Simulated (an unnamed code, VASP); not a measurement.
# Cross-check of ZnSe (Stilleite) between VASP and the unnamed code, part 2 of 2

Wanted: the spread between two codes on one cell, functional and k mesh. The structure shown is the end of the unnamed-code relaxation below.

VASP 6.6.1 and the unnamed code.

So far. Step 3 (VASP: single point, PBE, pair 1): The run ends at a pressure of 1.00 GPa, with forces up to 0.0014 eV/Å.

**6. VASP: single point, PBE, pair 2 (continued)**

Level of this step: PBE; plane waves and PAW (Zn, Se) (VASP).

Numbers of over 12 decimals in the logs are rounded to 6 here.

From OUTCAR (step 6):

```text
  Total        0.5244324      0.5244324      0.0655789      0.4618834     -0.0000000     -0.0000000
  in kB       18.1747575     18.1747575      2.2727063     16.0070555     -0.0000000     -0.0000000
  external PRESSURE =      12.8740738 kB  Pullay stress =       0.0000000 kB

 POSITION                                       TOTAL-FORCE (eV/Angst)
 -----------------------------------------------------------------------------------
      2.75166      2.75166      0.02003        -0.000000     -0.000000      0.001566
      4.12749      4.12749      4.37525         0.000000      0.000000     -0.001566
 -----------------------------------------------------------------------------------
    total drift:                                0.000083      0.000083     -0.001307

  FREE ENERGIE OF THE ION-ELECTRON SYSTEM (eV)
  ---------------------------------------------------
  free  energy   TOTEN  =        -6.0133725976 eV

  energy  without entropy=       -6.0133725976  energy(sigma->0) =       -6.01337260

[... 1 part as in an earlier step ...]

[... 2 further parts left out ...]
[key lines of the parts left out:]
E-fermi :   2.1722
```

The run ends at a pressure of 1.29 GPa, with forces up to 0.0016 eV/Å.

**7. Differences**

What differs besides the data sets and the points named for the pairs above, as far as they apply: the data sets hold 28 valence electrons in the unnamed code (on its PAW soft_1 files) and 18 in VASP. Total energies have different zeros and are not compared.

Compared:

```csv
quantity,unnamed code,VASP,difference
pressure (GPa),1.07,1.29,-0.22
gap on the k mesh (eV),1.010,1.015,-0.004
```

A gap on the mesh is an upper bound, since the band edges may lie between its points.

**8. The unnamed code: relaxation, PBE**

This run makes the geometry at which the two programs are then compared. The cell compared in this pair holds 46.89 Å³, against 46.23 Å³ for the pair before.

The structure compared here is the end of the unnamed-code relaxation.

File input.yaml:

```yaml
crystal:
  lattice:
    - [-0.0143315725, 2.8519829211, 2.8663144936]
    - [2.8519829211, -0.0143315725, 2.8663144936]
    - [2.8376513487, 2.8376513487, 0.0]
  atoms:
    - { symbol: Zn, position: [0.0, 0.0, 0.0] }
    - { symbol: Se, position: [0.75, 0.75, 0.75] }
  conventional_axes: [[0, 0, 1], [1, -1, 0], [1, 1, -1]]
kpoints:
  mp_grid: { grid: [12, 12, 12] }
hamiltonian:
  xc: pbe
  pseudopotentials: { kind: paw, paw: { folder: soft_1 } }
scf:
  occupations: { method: gaussian, width: 0.02 }
output:
  forces: true
  stress: true
  eigenvalues: true
relax:
  adjacent_minimum: "off"
  f_tol: 0.001
  max_steps: 60
  cell: { stress_tol: 0.01, fix: [a, angles] }
```

Command:

```
$ dft run input.yaml --threads 4 --pin off --max-ram 10240MiB --backend cpu --events-out ev --progress --plain --runs-dir out
```

What it wrote:

```text
[...]
Crystal: 2 atoms, lattice volume = 46.627 Å³
Basis set: ecut = 420 eV, 925 PW (Γ), exchange–correlation on 60×60×54 points (8 copies of the dense FFT grid, shifted against one another)
Bands: 18, of which v1, the nominal top of the filled ones, is band 14 counted from 1 (13 counted from 0)
Symmetry: 4 space group operations
[...]
k-points: 280 of 1728 (time reversal used)
[...]
--- Relaxed structure (4 steps of the walk, 4 accepted, 1 SCFs on fresh bases) ---
[...]
cell:  # Å, volume = 46.8946 Å³
    - [-0.014345, 2.851996, 2.882746]
    - [2.851996, -0.014345, 2.882746]
    - [2.8376513487, 2.8376513487, 4.9500133782469726e-11]
  atoms:
    - { symbol: Zn, position: [0.000814386, 0.000814386, -0.000814386] }
    - { symbol: Se, position: [0.749186, 0.749186, 0.750814] }
[key lines of the parts left out:]
SCF converged after 7 iterations
Free energy (F): -8789.547538 eV
Fermi energy:    6.747987 eV
P = ⅓ Tr σ = 0.2526 GPa (2.526 kbar)
```

Run time: 25 s. Hardware: 4 threads of Arm Neoverse V2, shared host; peak memory 0.61 GiB.

**9. VASP: single point, PBE, pair 3**

The same cell, functional, mesh and smearing now go to VASP, with its own data sets.

File INCAR:

```
SYSTEM = ZnSe
PREC = Accurate
ENCUT = 500
EDIFF = 1E-06
NELM = 120
ISMEAR = 0
SIGMA = 0.02
LREAL = .FALSE.
ALGO = Normal
GGA = PE
NBANDS = 15
LORBIT = 11
LWAVE = .FALSE.
LCHARG = .FALSE.
ISIF = 2
LASPH = .TRUE.
GGA_COMPAT = .FALSE.
EFERMI = MIDGAP
KPAR = 2
```

File POSCAR:

```
ZnSe
1.0
   -0.0143447688      2.8519961174      2.8827458644
    2.8519961174     -0.0143447688      2.8827458644
    2.8376513487      2.8376513487      0.0000000000
Zn Se
1 1
Direct
    0.0008143859      0.0008143859      0.9991856141
    0.7491856141      0.7491856141      0.7508143859
```

File KPOINTS:

```
Automatic mesh
0
Gamma
12 12 12
0 0 0
```

PAW data sets: Zn and Se (PBE family, release 64).

Command:

```
$ mpirun -np 2 vasp_std
```

What it wrote:

```text
[... set-up lines as in an earlier step ...]
 entering main loop
       N       E                     dE             d eps       ncg     rms          rms(c)
DAV:   1     0.861217298274E+02    0.86122E+02   -0.87087E+03  8400   0.133E+03
DAV:   2    -0.756273034011E+00   -0.86878E+02   -0.82031E+02  9261   0.254E+02
DAV:   3    -0.627379492403E+01   -0.55175E+01   -0.54939E+01 10185   0.634E+01
DAV:   4    -0.632081394965E+01   -0.47019E-01   -0.47012E-01  9961   0.636E+00
[...]
DAV:  11    -0.603170420255E+01   -0.54328E-05   -0.28939E-05  9625   0.391E-02    0.531E-03
DAV:  12    -0.603170539164E+01   -0.11891E-05   -0.29339E-06 10626   0.102E-02    0.334E-03
DAV:  13    -0.603170546474E+01   -0.73102E-07   -0.56803E-07  7414   0.618E-03
   1 F= -.60317055E+01 E0= -.60317055E+01  d E =0.000000E+00
```

Parts of OUTCAR (step 9):

```text
  Total        0.1716163      0.1716163      0.0613996      0.1115492     -0.0000000     -0.0000000
  in kB        5.8633510      5.8633510      2.0977461      3.8111319     -0.0000000     -0.0000000
  external PRESSURE =       4.6081494 kB  Pullay stress =       0.0000000 kB

 POSITION                                       TOTAL-FORCE (eV/Angst)
 -----------------------------------------------------------------------------------
      2.83765      2.83765      0.00470        -0.000000     -0.000000      0.000500
      4.25648      4.25648      4.31942         0.000000      0.000000     -0.000500
 -----------------------------------------------------------------------------------
    total drift:                               -0.000000     -0.000000     -0.000340

  FREE ENERGIE OF THE ION-ELECTRON SYSTEM (eV)
  ---------------------------------------------------
  free  energy   TOTEN  =        -6.0317054647 eV

  energy  without entropy=       -6.0317054647  energy(sigma->0) =       -6.03170546

[... 1 part as in an earlier step ...]

[... 2 further parts left out ...]
[key lines of the parts left out:]
E-fermi :   1.9662
```

The run ends at a pressure of 0.46 GPa, with forces up to 5.0e-4 eV/Å.

**10. Differences**

What differs besides the data sets and the points named for the pairs above, as far as they apply: the data sets hold 28 valence electrons in the unnamed code (on its PAW soft_1 files) and 18 in VASP. Total energies have different zeros and are not compared.

Compared:

```csv
quantity,unnamed code,VASP,difference
pressure (GPa),0.25,0.46,-0.21
gap on the k mesh (eV),1.124,1.128,-0.004
```

A gap on the mesh is an upper bound, since the band edges may lie between its points.

**11. Summary of results**

```json
{"difference in gap on the k mesh (single point, PBE, pair 1)": "-0.0043 eV", "difference in gap on the k mesh (single point, PBE, pair 2)": "-0.0042 eV", "difference in gap on the k mesh (single point, PBE, pair 3)": "-0.0043 eV"}
```

**Reading.** The difference in gap on the k mesh is -0.0043 eV (single point, PBE, pair 3), within the 0.08 eV picked in this series as the mark of a large difference. The data sets hold unlike numbers of valence electrons (28 in the unnamed code and 18 in VASP), so part of the differences may come from the potentials. 3 further pairs of this series are not shown here. How closely two codes agree says nothing of how well the functional describes the real material.

[Lines on the potential files, build, host, timing and source positions are cut from VASP's logs without a mark.]

[Logs are printed without paths, hosts, clocks, repeated set-up lines and the standing remarks that a program may print on its own settings, such as how far it seeks lower states.]

[Hosts, paths, dates, database ids (printed as entryN), source tags and the programs' standing remarks are cut or masked in the printed files.]

[VASP runs that did not converge can be left out without a line of their own.]
